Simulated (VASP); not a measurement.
# Rb3Cd (Fm-3m) in VASP: a series of runs

The runs below take Rb3Cd through single point, with PBEsol+D4.

Everything below comes from runs of VASP 6.6.1. Logs are shortened: lines on timing, memory, paths and dates and some standing lists are left out, and cuts for length are marked.

## (1) The cell of the first run

Symmetry: Fm-3m, No. 225, cubic system. Conventional cell: a = 10.002 Å, b = 10.002 Å, c = 10.002 Å, α = 90.00°, β = 90.00°, γ = 90.00°. Rb (site symmetry -43m) has 10 Rb at 4.33 to 5.00 Å and 4 Cd at 4.33 Å within 5.7 Å. Within 5.7 Å of Rb (site symmetry m-3m) lie 8 Rb at 4.33 Å and 6 Cd at 5.00 Å. Cd (site symmetry m-3m) has 14 Rb at 4.33 to 5.00 Å within 5.7 Å.

## (2) Single point, PBEsol+D4

Input file INCAR:

```
PREC = Accurate
ENCUT = 500
EDIFF = 1E-6
ISMEAR = -1
SIGMA = 0.15
LREAL = False
LASPH = True
NELM = 120
ALGO = Normal
ISIF = 2
LWAVE = False
LCHARG = False
GGA = PS
IVDW = 13
NBANDS = 28
GGA_COMPAT = False
```

Input file KPOINTS:

```
Automatic mesh
0
Gamma
  2 2 2
```

Input file POSCAR:

```
Rb3Cd
1.0
    0.0000000000      5.0010060000      5.0010060000
    5.0010060000      0.0000000000      5.0010060000
    5.0010060000      5.0010060000      0.0000000000
Rb Cd
3 1
Direct
    0.2500000000      0.2500000000      0.2500000000
    0.7500000000      0.7500000000      0.7500000000
    0.5000000000      0.5000000000      0.5000000000
    0.0000000000      0.0000000000      0.0000000000
```

Potentials or basis: VASP PAW PBE potentials, release 64 (Rb_sv, Cd).

Command:

```console
cat potpaw_PBE.64/Rb_sv/POTCAR potpaw_PBE.64/Cd/POTCAR > POTCAR
mpirun -np 1 vasp_std > vasp.out
```

OUTCAR:

```text
PREC = Accurate
   ENCUT = 500
   EDIFF = 1E-6
   ISMEAR = -1
   LREAL = False
   LASPH = True
   NELM = 120
   ISIF = 2
   GGA = PS
   IVDW = 13

 ion  position               nearest neighbor table
   1  0.250  0.250  0.250-   4 4.33   4 4.33   4 4.33   3 4.33   4 4.33   3 4.33   3 4.33   3 4.33
                             2 5.00   2 5.00   2 5.00   2 5.00   2 5.00   2 5.00
   2  0.750  0.750  0.750-   3 4.33   3 4.33   3 4.33   3 4.33   4 4.33   4 4.33   4 4.33   4 4.33
                             1 5.00   1 5.00   1 5.00   1 5.00   1 5.00   1 5.00
   3  0.500  0.500  0.500-   1 4.33   1 4.33   1 4.33   1 4.33   2 4.33   2 4.33   2 4.33   2 4.33

   4  0.000  0.000  0.000-   2 4.33   2 4.33   2 4.33   1 4.33   2 4.33   1 4.33   1 4.33   1 4.33

  LATTYP: Found a face centered cubic cell.
 ALAT       =    10.0020120000

  Lattice vectors:

 A1 = (   0.0000000000,   5.0010060000,   5.0010060000)
 A2 = (   5.0010060000,   0.0000000000,   5.0010060000)
 A3 = (   5.0010060000,   5.0010060000,   0.0000000000)

Analysis of symmetry for initial positions (statically):
=====================================================================
 Subroutine PRICEL returns:
 Original cell was already a primitive cell.

 Routine SETGRP: Setting up the symmetry group for a
 face centered cubic supercell.

 Subroutine GETGRP returns: Found 48 space group operations
 (whereof 48 operations were pure point group operations)
 out of a pool of 48 trial point group operations.

The static configuration has the point symmetry O_h .

Analysis of symmetry for dynamics (positions and initial velocities):
=====================================================================
 Subroutine PRICEL returns:
 Original cell was already a primitive cell.

 Routine SETGRP: Setting up the symmetry group for a
 face centered cubic supercell.

 Subroutine GETGRP returns: Found 48 space group operations
 (whereof 48 operations were pure point group operations)
 out of a pool of 48 trial point group operations.

The dynamic configuration has the point symmetry O_h .

 Subroutine INISYM returns: Found 48 space group operations
 (whereof 48 operations are pure point group operations),
 and found     1 'primitive' translations

----------------------------------------------------------------------------------------

                                     Primitive cell

  volume of cell :     250.1509

  direct lattice vectors                    reciprocal lattice vectors
     0.000000000  5.001006000  5.001006000    -0.099979884  0.099979884  0.099979884
     5.001006000  0.000000000  5.001006000     0.099979884 -0.099979884  0.099979884
     5.001006000  5.001006000  0.000000000     0.099979884  0.099979884 -0.099979884

  length of vectors
     7.072490511  7.072490511  7.072490511     0.173170239  0.173170239  0.173170239

  position of ions in fractional coordinates (direct lattice)
     0.250000000  0.250000000  0.250000000
     0.750000000  0.750000000  0.750000000
     0.500000000  0.500000000  0.500000000
     0.000000000  0.000000000  0.000000000

  ion indices of the primitive-cell ions
   primitive index   ion index
                 1           1
                 2           2
                 3           3
                 4           4

----------------------------------------------------------------------------------------

 KPOINTS: Automatic mesh

Automatic generation of k-mesh.
 Grid dimensions read from file:
 generate k-points for:    2    2    2

 Generating k-lattice:

  Cartesian coordinates                     Fractional coordinates (reciprocal lattice)
    -0.049989942  0.049989942  0.049989942     0.500000000  0.000000000  0.000000000
     0.049989942 -0.049989942  0.049989942     0.000000000  0.500000000  0.000000000
     0.049989942  0.049989942 -0.049989942     0.000000000  0.000000000  0.500000000

  Length of vectors
     0.086585119  0.086585119  0.086585119

  Shift w.r.t. Gamma in fractional coordinates (k-lattice)
     0.000000000  0.000000000  0.000000000

 Subroutine IBZKPT returns following result:
 ===========================================

 Found      3 irreducible k-points:

 Following reciprocal coordinates:
            Coordinates               Weight
  0.000000  0.000000  0.000000      1.000000
  0.500000  0.000000  0.000000      4.000000
  0.500000  0.500000  0.000000      3.000000
   k-points           NKPTS =      3   k-points in BZ     NKDIM =      3   number of bands    NBANDS=     28
   number of dos      NEDOS =    301   number of ions     NIONS =      4
   total plane-waves  NPLWV = 157464
   dimension x,y,z NGX =    54 NGY =   54 NGZ =   54
   dimension x,y,z NGXF=   108 NGYF=  108 NGZF=  108
   ions per type =               3   1
   NGX,Y,Z   is equivalent  to a cutoff of  12.69, 12.69, 12.69 a.u.
   NGXF,Y,Z  is equivalent  to a cutoff of  25.39, 25.39, 25.39 a.u.
 SYSTEM =  unknown system
   PREC   = accura    normal or accurate (medium, high low for compatibility)
   ISTART =      0    job   : 0-new  1-cont  2-samecut
   ICHARG =      2    charge: 1-file 2-atom 10-const
   ISPIN  =      1    spin polarized calculation?
   LNONCOLLINEAR =      F non collinear calculations
   LSORBIT =      F    spin-orbit coupling
   LASPH  =      T    aspherical Exc in radial PAW
   ENCUT  =  500.0 eV  36.75 Ry    6.06 a.u.  12.89 12.89 12.89*2*pi/ulx,y,z
   NELM   =    120;   NELMIN=  2; NELMDL= -5     # of ELM steps
   EDIFF  = 0.1E-05   stopping-criterion for ELM
   LREAL  =      F    real-space projection
   EDIFFG = 0.1E-04   stopping-criterion for IOM
   NSW    =      0    number of steps for IOM
   IBRION =     -1    ionic relax: 0-MD 1-quasi-New 2-CG
   NFREE  =      0    steps in history (QN), initial steepest desc. (CG)
   ISIF   =      2    stress and relaxation
   ISYM   =      2    0-nonsym 1-usesym 2-fastsym
   POTIM  = 0.5000    time-step for ionic-motion
   TEBEG  =    0.0;   TEEND  =   0.0 temperature during run
   PSTRESS=    0.0 pullay stress
   NELECT =      39.0000    total number of electrons
   NUPDOWN=      -1.0000    fix difference up-down
   EMIN   =  10.00;   EMAX   =-10.00  energy-range for DOS
   EFERMI =   0.00;   METHOD = LEGACY
   ISMEAR =    -1;   SIGMA  =   0.15  broadening in eV -4-tet -1-fermi 0-gaus
   EFERMI_NEDOS =   21; number of points for ismear=-14 and -15
   IALGO  =     38    algorithm
   IMIX   =      4    mixing-type and parameters
     AMIX     =   0.40;   BMIX     =  1.00
     AMIX_MAG =   1.60;   BMIX_MAG =  1.00
  volume/ion in A,a.u.               =      62.54       422.03
  Fermi-wavevector in a.u.,A,eV,Ry     =   0.881108  1.665052 10.562893  0.776351
  Thomas-Fermi vector in A             =   2.001559
   LORBIT       =      0    0 simple, 1 ext, 2 COOP (PROOUT), +10 PAW based schemes
   GGA     = PS    functional components
   LHFCALC =     F    Hartree Fock is set to
   AEXX    =    0.0000 exact exchange contribution
   IVDW    =    13    specifies the selected vdW correction
   LEPSILON=     F    determine dielectric tensor
   LRPA    =     F    only Hartree local field effects (RPA)
 non-spin polarized calculation
  energy-cutoff  :      500.00
  volume of cell :      250.15
 maximum number of plane-waves:      6375
 NGX is ok and might be reduce to    54
   NGX = 25   NGY = 25   NGZ = 25

 number of electron      39.0000003 magnetization

 Free energy of the ion-electron system (eV)
  ---------------------------------------------------
  ext. energy  EPLUGINS =         0.00000000
  ---------------------------------------------------
  free energy    TOTEN  =        -3.72890394 eV

  energy without entropy =       -3.34735795  energy(sigma->0) =       -3.53813094

 E-fermi :   0.6985     XC(G=0):  -6.5243

 val. band max:        0.6383015818   @ k =   0.5000   0.5000   0.0000
 cond. band min:       0.9458690132   @ k =   0.5000   0.0000   0.0000
 fundamental gap:      0.3075674314
 Fermi energy:         0.6985317687

 k-point     1 :       0.0000    0.0000    0.0000
  band No.  band energies     occupation
      1     -28.3599      2.00000
      2     -28.2408      2.00000
      3     -28.2381      2.00000
      4     -12.5030      2.00000
      5     -12.5030      2.00000
      6     -12.5030      2.00000
[... 20 lines left out ...]
     27       2.5817      0.00001
     28       4.2155      0.00000

 k-point     2 :       0.5000    0.0000    0.0000
  band No.  band energies     occupation
      1     -28.3585      2.00000
      2     -28.2403      2.00000
      3     -28.2399      2.00000
      4     -12.5212      2.00000
      5     -12.5212      2.00000
      6     -12.5071      2.00000
[... 20 lines left out ...]
     27       2.9663      0.00000
     28       3.9536      0.00000

 k-point     3 :       0.5000    0.5000    0.0000
  band No.  band energies     occupation
      1     -28.3581      2.00000
      2     -28.2411      2.00000
      3     -28.2396      2.00000
      4     -12.5440      2.00000
      5     -12.5440      2.00000
      6     -12.4726      2.00000
[... 20 lines left out ...]
     27       3.6443      0.00000
     28       3.7041      0.00000

------------------------ aborting loop because EDIFF is reached ----------------------------------------

  DFT-D4 for vdW energy calculation

  Edisp (eV):   -0.14467

  FORCE on cell =-STRESS in cart. coord.  units (eV):
  Direction    XX          YY          ZZ          XY          YZ          ZX
  --------------------------------------------------------------------------------------
  -------------------------------------------------------------------------------------
  Total      -0.46748    -0.46748    -0.46748     0.00000    -0.00000     0.00000
  in kB      -2.99415    -2.99415    -2.99415     0.00000    -0.00000     0.00000
  external pressure =       -2.99 kB  Pullay stress =        0.00 kB

 VOLUME and BASIS-vectors are now :
 -----------------------------------------------------------------------------
  energy-cutoff  :      500.00
  volume of cell :      250.15
      direct lattice vectors                 reciprocal lattice vectors
     0.000000000  5.001006000  5.001006000    -0.099979884  0.099979884  0.099979884
     5.001006000  0.000000000  5.001006000     0.099979884 -0.099979884  0.099979884
     5.001006000  5.001006000  0.000000000     0.099979884  0.099979884 -0.099979884

 POSITION                                       TOTAL-FORCE (eV/Angst)
 -----------------------------------------------------------------------------------
      2.50050      2.50050      2.50050         0.000000     -0.000000     -0.000000
      7.50151      7.50151      7.50151        -0.000000     -0.000000      0.000000
      5.00101      5.00101      5.00101         0.000000      0.000000      0.000000
      0.00000      0.00000      0.00000         0.000000      0.000000      0.000000
 -----------------------------------------------------------------------------------
    total drift:                                0.000000      0.000000     -0.000000

  FREE ENERGIE OF THE ION-ELECTRON SYSTEM (eV)
  ---------------------------------------------------
  free  energy   TOTEN  =        -3.8735760237 eV

  energy  without entropy=       -3.4920300319  energy(sigma->0) =       -3.68280303
```

It took 35 s on 1 thread of Intel Xeon 8259CL, shared host; peak memory 0.37 GiB.

Results:

```yaml
Free_energy: -3.8736 eV
Pressure: -0.3 GPa
Band_gap_on_the_k_mesh: zero (an odd number of electrons rules out a gap without spin polarisation)
Dispersion_energy_per_atom: -0.036 eV
```

Caveat: the k points lie up to 0.54 Å⁻¹ apart, too coarse for converged energies and pressures of a metal; the PAW data sets were made with another functional, which shifts forces and pressure a little.

## (3) Single point, PBEsol+D4

Input file INCAR:

```
SYSTEM = Rb3Cd
ALGO = Normal
EDIFF = 1E-6
ENCUT = 500
GGA = PS
GGA_COMPAT = .False.
ISIF = 2
ISMEAR = -1
IVDW = 13
LASPH = .True.
LCHARG = .False.
LREAL = .False.
LWAVE = .False.
NBANDS = 28
NELM = 120
PREC = Accurate
SIGMA = 0.15
```

Input file KPOINTS:

```
k-points
0
Gamma
  3 3 3
  0 0 0
```

POSCAR is that of step 2.

Potentials or basis: VASP PAW PBE potentials, release 64 (Rb_sv, Cd).

Command:

```console
cat potpaw_PBE.64/Rb_sv/POTCAR potpaw_PBE.64/Cd/POTCAR > POTCAR
mpirun -np 1 vasp_std > vasp.out
```

It took 44 s on 1 thread of Intel Xeon 8259CL, shared host; peak memory 0.37 GiB.

It converged, with:

| Property | Result |
| --- | --- |
| Free energy | -4.1893 eV |
| Pressure | -0.5 GPa |
| Band gap on the k mesh | zero (an odd number of electrons rules out a gap without spin polarisation) |
| Dispersion energy per atom | -0.036 eV |

Levels at points of the mesh, in eV from the Fermi level:
| k point | band 17 | band 18 | band 19 | band 20 | band 21 | band 22 |
| --- | --- | --- | --- | --- | --- | --- |
| (0.00, 0.00, 0.00) | -8.70 | -3.77 | 0.07 | 0.56 | 0.56 | 0.56 |

Caveat: the k points lie up to 0.36 Å⁻¹ apart, too coarse for converged energies and pressures of a metal; the PAW data sets were made with another functional, which shifts forces and pressure a little.

## (4) Single point, PBEsol+D4

Input file INCAR:

```
PREC = Accurate
ENCUT = 500
EDIFF = 1E-6
ISMEAR = -1
SIGMA = 0.15
LREAL = False
LASPH = True
NELM = 120
ALGO = Normal
ISIF = 2
LWAVE = False
LCHARG = False
GGA = PS
IVDW = 13
NBANDS = 28
GGA_COMPAT = False
```

Input file KPOINTS:

```
regular mesh
0
Gamma
  4 4 4
```

POSCAR is that of step 3.

Command:

```console
cat potpaw_PBE.64/Rb_sv/POTCAR potpaw_PBE.64/Cd/POTCAR > POTCAR
mpirun -np 1 vasp_std > vasp.out
```

It took 72 s on 1 thread of Intel Xeon 8259CL, shared host; peak memory 0.4 GiB.

The run converged. Its results:

```
Free energy                : -4.1147 eV
Pressure                   : -0.5 GPa
Band gap on the k mesh     : zero (an odd number of electrons rules out a gap without spin polarisation)
Dispersion energy per atom : -0.036 eV
```

Levels at points of the mesh, in eV from the Fermi level:
```tsv
k point	band 17	band 18	band 19	band 20	band 21	band 22
(0.00, 0.00, 0.00)	-8.54	-3.62	0.22	0.72	0.72	0.72
(0.50, 0.00, 0.00)	-8.54	-3.15	-1.14	0.57	0.57	1.17
(0.50, 0.50, 0.00)	-8.54	-3.07	-0.83	0.23	0.58	0.58
```

Caveat: the PAW data sets were made with another functional, which shifts forces and pressure a little.

## (5) The runs side by side

| k mesh | gap on the mesh (eV) | pressure (GPa) |
| --- | --- | --- |
| 2 × 2 × 2 | none | -0.3 |
| 3 × 3 × 3 | none | -0.5 |
| 4 × 4 × 4 | none | -0.5 |

Alike in all rows: task single point; level PBEsol+D4; potentials or basis VASP PAW PBE potentials, release 64 (Rb_sv, Cd); no spin polarisation; cell as given; cutoff (eV) 500; smearing fermi-dirac 0.15 eV.

Caveats: some runs use coarse meshes; the PAW data sets were made with another functional, which shifts forces and pressure a little.

Absolute energies hang on the potentials; compare differences alone.

The gap in the log of VASP goes by the Fermi energy; the results here count the filled bands.